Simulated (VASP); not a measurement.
# TaRu (P4/mmm) in VASP: a series of runs, part 2 of 2

VASP 6.6.1.

### 3 Single point, r2SCAN

POSCAR reads:

```
TaRu
1.0
    2.7973427786      0.0000000000      0.0000000000
    0.0000000000      2.7973427786      0.0000000000
    0.0000000000      0.0000000000      4.0367681230
Ta Ru
1 1
Direct
    0.5000000000      0.5000000000      0.5000000000
    0.0000000000      0.0000000000      0.0000000000
```

INCAR.step1 reads:

```
SYSTEM = TaRu
PREC     = Accurate       ! precision mode
ENCUT    = 520            ! plane-wave cutoff, eV
ISMEAR   = 0              ! smearing method
SIGMA    = 0.15           ! smearing width, eV
LREAL    = .FALSE.        ! projectors in reciprocal space
LASPH    = .TRUE.         ! aspherical terms in the spheres
NELM     = 100            ! most SCF steps
NBANDS   = 20             ! bands
GGA      = PE             ! functional
ALGO     = Normal         ! electronic algorithm
EDIFF    = 1E-4           ! SCF threshold, eV
LWAVE    = .TRUE.         ! write WAVECAR
LCHARG   = .FALSE.        ! write CHGCAR
```

INCAR.step2 reads:

```
SYSTEM = TaRu
PREC     = Accurate       ! precision mode
ENCUT    = 520            ! plane-wave cutoff, eV
EDIFF    = 1E-7           ! SCF threshold, eV
ISMEAR   = 0              ! smearing method
SIGMA    = 0.15           ! smearing width, eV
LREAL    = .FALSE.        ! projectors in reciprocal space
LASPH    = .TRUE.         ! aspherical terms in the spheres
NELM     = 100            ! most SCF steps
ALGO     = Normal         ! electronic algorithm
ISIF     = 2              ! what is computed and relaxed
LWAVE    = .FALSE.        ! write WAVECAR
LCHARG   = .TRUE.         ! write CHGCAR
METAGGA  = R2SCAN         ! meta-GGA
LMIXTAU  = .TRUE.       
LELF     = .TRUE.         ! ELF
LVHAR    = .TRUE.       
NBANDS   = 20             ! bands
ISTART   = 1
```

KPOINTS reads:

```
regular mesh
0
G
  18 18 16
  0 0 0
```

Potentials or basis: VASP PAW PBE potentials, release 64 (Ta_pv, Ru_pv).

The run is started by

```sh
cat potpaw_PBE.64/Ta_pv/POTCAR potpaw_PBE.64/Ru_pv/POTCAR > POTCAR
cp INCAR.step1 INCAR
mpirun -np 1 vasp_std > vasp.out
cp INCAR.step2 INCAR
mpirun -np 1 vasp_std > vasp.out
```

OUTCAR:

```text
SYSTEM = TaRu
   PREC = Accurate
   ENCUT = 520
   EDIFF = 1E-7
   ISMEAR = 0
   LREAL = .FALSE.
   LASPH = .TRUE.
   NELM = 100
   ISIF = 2
   METAGGA = R2SCAN
   ISTART = 1

 ion  position               nearest neighbor table
   1  0.500  0.500  0.500-   2 2.83   2 2.83   2 2.83   2 2.83   2 2.83   2 2.83   2 2.83   2 2.83

   2  0.000  0.000  0.000-   1 2.83   1 2.83   1 2.83   1 2.83   1 2.83   1 2.83   1 2.83   1 2.83

  LATTYP: Found a simple tetragonal cell.
 ALAT       =     2.7973427786
 C/A-ratio  =     1.4430723878

  Lattice vectors:

 A1 = (   2.7973427786,   0.0000000000,   0.0000000000)
 A2 = (   0.0000000000,   2.7973427786,   0.0000000000)
 A3 = (   0.0000000000,   0.0000000000,   4.0367681230)

Analysis of symmetry for initial positions (statically):
=====================================================================
 Subroutine PRICEL returns:
 Original cell was already a primitive cell.

 Routine SETGRP: Setting up the symmetry group for a
 simple tetragonal supercell.

 Subroutine GETGRP returns: Found 16 space group operations
 (whereof 16 operations were pure point group operations)
 out of a pool of 16 trial point group operations.

The static configuration has the point symmetry D_4h.

Analysis of symmetry for dynamics (positions and initial velocities):
=====================================================================
 Subroutine PRICEL returns:
 Original cell was already a primitive cell.

 Routine SETGRP: Setting up the symmetry group for a
 simple tetragonal supercell.

 Subroutine GETGRP returns: Found 16 space group operations
 (whereof 16 operations were pure point group operations)
 out of a pool of 16 trial point group operations.

The dynamic configuration has the point symmetry D_4h.

 Subroutine INISYM returns: Found 16 space group operations
 (whereof 16 operations are pure point group operations),
 and found     1 'primitive' translations

----------------------------------------------------------------------------------------

                                     Primitive cell

  volume of cell :      31.5882

  direct lattice vectors                    reciprocal lattice vectors
     2.797342779  0.000000000  0.000000000     0.357482110  0.000000000  0.000000000
     0.000000000  2.797342779  0.000000000     0.000000000  0.357482110  0.000000000
     0.000000000  0.000000000  4.036768123     0.000000000  0.000000000  0.247722923

  length of vectors
     2.797342779  2.797342779  4.036768123     0.357482110  0.357482110  0.247722923

  position of ions in fractional coordinates (direct lattice)
     0.500000000  0.500000000  0.500000000
     0.000000000  0.000000000  0.000000000

  ion indices of the primitive-cell ions
   primitive index   ion index
                 1           1
                 2           2

----------------------------------------------------------------------------------------

 KPOINTS: regular mesh

Automatic generation of k-mesh.
 Grid dimensions read from file:
 generate k-points for:   18   18   16

 Generating k-lattice:

  Cartesian coordinates                     Fractional coordinates (reciprocal lattice)
     0.019860117  0.000000000  0.000000000     0.055555556  0.000000000  0.000000000
     0.000000000  0.019860117  0.000000000     0.000000000  0.055555556  0.000000000
     0.000000000  0.000000000  0.015482683     0.000000000  0.000000000  0.062500000

  Length of vectors
     0.019860117  0.019860117  0.015482683

  Shift w.r.t. Gamma in fractional coordinates (k-lattice)
     0.000000000  0.000000000  0.000000000

 Subroutine IBZKPT returns following result:
 ===========================================

 Found    495 irreducible k-points:

 Following reciprocal coordinates:
            Coordinates               Weight
  0.000000  0.000000  0.000000      1.000000
  0.055556  0.000000  0.000000      4.000000
  0.111111  0.000000  0.000000      4.000000
  0.166667  0.000000  0.000000      4.000000
  0.222222  0.000000  0.000000      4.000000
  0.277778  0.000000  0.000000      4.000000
[... 16 lines left out ...]
  0.277778  0.111111  0.000000      8.000000
  0.333333  0.111111  0.000000      8.000000
 [... further k-points ...]
   k-points           NKPTS =    495   k-points in BZ     NKDIM =    495   number of bands    NBANDS=     20
   number of dos      NEDOS =    301   number of ions     NIONS =      2
   total plane-waves  NPLWV =  17280
   dimension x,y,z NGX =    24 NGY =   24 NGZ =   30
   dimension x,y,z NGXF=    48 NGYF=   48 NGZF=   60
   ions per type =               1   1
   NGX,Y,Z   is equivalent  to a cutoff of  14.26, 14.26, 12.35 a.u.
   NGXF,Y,Z  is equivalent  to a cutoff of  28.53, 28.53, 24.71 a.u.
 SYSTEM =  TaRu
   PREC   = accura    normal or accurate (medium, high low for compatibility)
   ISTART =      1    job   : 0-new  1-cont  2-samecut
   ICHARG =      0    charge: 1-file 2-atom 10-const
   ISPIN  =      1    spin polarized calculation?
   LNONCOLLINEAR =      F non collinear calculations
   LSORBIT =      F    spin-orbit coupling
   LASPH  =      T    aspherical Exc in radial PAW
   ENCUT  =  520.0 eV  38.22 Ry    6.18 a.u.   5.20  5.20  7.51*2*pi/ulx,y,z
   NELM   =    100;   NELMIN=  2; NELMDL=  0     # of ELM steps
   EDIFF  = 0.1E-06   stopping-criterion for ELM
   LREAL  =      F    real-space projection
   EDIFFG = 0.1E-05   stopping-criterion for IOM
   NSW    =      0    number of steps for IOM
   IBRION =     -1    ionic relax: 0-MD 1-quasi-New 2-CG
   NFREE  =      0    steps in history (QN), initial steepest desc. (CG)
   ISIF   =      2    stress and relaxation
   ISYM   =      2    0-nonsym 1-usesym 2-fastsym
   POTIM  = 0.5000    time-step for ionic-motion
   TEBEG  =    0.0;   TEEND  =   0.0 temperature during run
   PSTRESS=    0.0 pullay stress
   NELECT =      25.0000    total number of electrons
   NUPDOWN=      -1.0000    fix difference up-down
   EMIN   =  10.00;   EMAX   =-10.00  energy-range for DOS
   EFERMI =   0.00;   METHOD = LEGACY
   ISMEAR =     0;   SIGMA  =   0.15  broadening in eV -4-tet -1-fermi 0-gaus
   EFERMI_NEDOS =   21; number of points for ismear=-14 and -15
   IALGO  =     38    algorithm
   IMIX   =      4    mixing-type and parameters
     AMIX     =   0.40;   BMIX     =  1.00
     AMIX_MAG =   1.60;   BMIX_MAG =  1.00
  volume/ion in A,a.u.               =      15.79       106.58
  Fermi-wavevector in a.u.,A,eV,Ry     =   1.514304  2.861620 31.199751  2.293117
  Thomas-Fermi vector in A             =   2.623980
   LORBIT       =      0    0 simple, 1 ext, 2 COOP (PROOUT), +10 PAW based schemes
   METAGGA = R2SCAN    functional components
   LHFCALC =     F    Hartree Fock is set to
   AEXX    =    0.0000 exact exchange contribution
   IVDW    =     0    specifies the selected vdW correction
   LEPSILON=     F    determine dielectric tensor
   LRPA    =     F    only Hartree local field effects (RPA)
 non-spin polarized calculation
 Gauss-broadening in eV      SIGMA  =   0.15
  energy-cutoff  :      520.00
  volume of cell :       31.59
 maximum number of plane-waves:       888
 NGX is ok and might be reduce to    24
   NGX = 11   NGY = 11   NGZ = 15

 number of electron      25.0000002 magnetization

 Free energy of the ion-electron system (eV)
  ---------------------------------------------------
  ext. energy  EPLUGINS =         0.00000000
  ---------------------------------------------------
  free energy    TOTEN  =       -74.20682733 eV

  energy without entropy =      -74.18356884  energy(sigma->0) =      -74.19519809

 E-fermi :   8.4824     XC(G=0): -14.4764

 val. band max:        8.4773023639   @ k =   0.4444   0.1111   0.3750
 cond. band min:       8.4824788662   @ k =   0.2222   0.0000   0.2500
 fundamental gap:      0.0051765022
 Fermi energy:         8.4823701688

 k-point     1 :       0.0000    0.0000    0.0000
  band No.  band energies     occupation
      1     -35.1886      2.00000
      2     -34.9336      2.00000
      3     -34.9336      2.00000
      4     -26.8575      2.00000
      5     -26.3513      2.00000
      6     -26.3513      2.00000
[... 12 lines left out ...]
     19      17.8094      0.00000
     20      19.9873      0.00000
[... 507 lines left out ...]
 k-point    24 :       0.3333    0.1111    0.0000
  band No.  band energies     occupation
      1     -35.2380      2.00000
      2     -35.1328      2.00000
      3     -34.9534      2.00000
      4     -27.1325      2.00000
      5     -26.7939      2.00000
      6     -26.4090      2.00000
[... 12 lines left out ...]
     19      17.8106      0.00000
     20      19.9891      0.00000

 [... further k-points ...]

------------------------ aborting loop because EDIFF is reached ----------------------------------------

  FORCE on cell =-STRESS in cart. coord.  units (eV):
  Direction    XX          YY          ZZ          XY          YZ          ZX
  --------------------------------------------------------------------------------------
  -------------------------------------------------------------------------------------
  Total        1.1997860      1.1997860     -2.6050553      0.0000000      0.0000000     -0.0000000
  in kB       60.8540069     60.8540069   -132.1302767      0.0000000      0.0000000     -0.0000000
  external PRESSURE =      -3.4740877 kB  Pullay stress =       0.0000000 kB

 VOLUME and BASIS-vectors are now :
 -----------------------------------------------------------------------------
  energy-cutoff  :      520.00
  volume of cell :       31.59
      direct lattice vectors                 reciprocal lattice vectors
     2.797342779  0.000000000  0.000000000     0.357482110  0.000000000  0.000000000
     0.000000000  2.797342779  0.000000000     0.000000000  0.357482110  0.000000000
     0.000000000  0.000000000  4.036768123     0.000000000  0.000000000  0.247722923

 POSITION                                       TOTAL-FORCE (eV/Angst)
 -----------------------------------------------------------------------------------
      1.39867      1.39867      2.01838         0.000000      0.000000      0.000000
      0.00000      0.00000      0.00000         0.000000      0.000000      0.000000
 -----------------------------------------------------------------------------------
    total drift:                                0.000000      0.000000      0.000000

  FREE ENERGIE OF THE ION-ELECTRON SYSTEM (eV)
  ---------------------------------------------------
  free  energy   TOTEN  =       -74.2068273350 eV

  energy  without entropy=      -74.1835688373  energy(sigma->0) =      -74.19519809
```

Wall time 28 min (1 thread of AMD EPYC 7R43 (Zen 3), shared host); peak memory 0.38 GiB.

What came out:

```
Free energy            : -74.2068 eV
Pressure               : -0.3 GPa
Band gap on the k mesh : zero (an odd number of electrons rules out a gap without spin polarisation)
```

Levels at points of the mesh, in eV from the Fermi level:
| k point | band 11 | band 12 | band 13 | band 14 | band 15 | band 16 |
| --- | --- | --- | --- | --- | --- | --- |
| (0.00, 0.00, 0.00) | -1.27 | -0.93 | 0.77 | 1.75 | 3.37 | 5.60 |
| (0.50, 0.00, 0.00) | -1.72 | -1.07 | -0.83 | -0.08 | 2.27 | 4.10 |
| (0.50, 0.50, 0.00) | 2.30 | 2.72 | 3.81 | 3.81 | 4.71 | 4.71 |
| (0.00, 0.00, 0.50) | -1.34 | -0.41 | -0.41 | 0.90 | 0.98 | 3.16 |
| (0.50, 0.00, 0.50) | -1.20 | -0.38 | 1.00 | 1.13 | 2.68 | 4.22 |
| (0.50, 0.50, 0.50) | -1.54 | -1.54 | -0.42 | 2.30 | 3.04 | 8.22 |

Caveat: an empty level that is flat over the whole mesh marks a ghost state of the potentials, not a band; the PAW data sets were made with another functional, which shifts forces and pressure a little; spin-orbit coupling is left out, which moves the levels of the heavy elements.
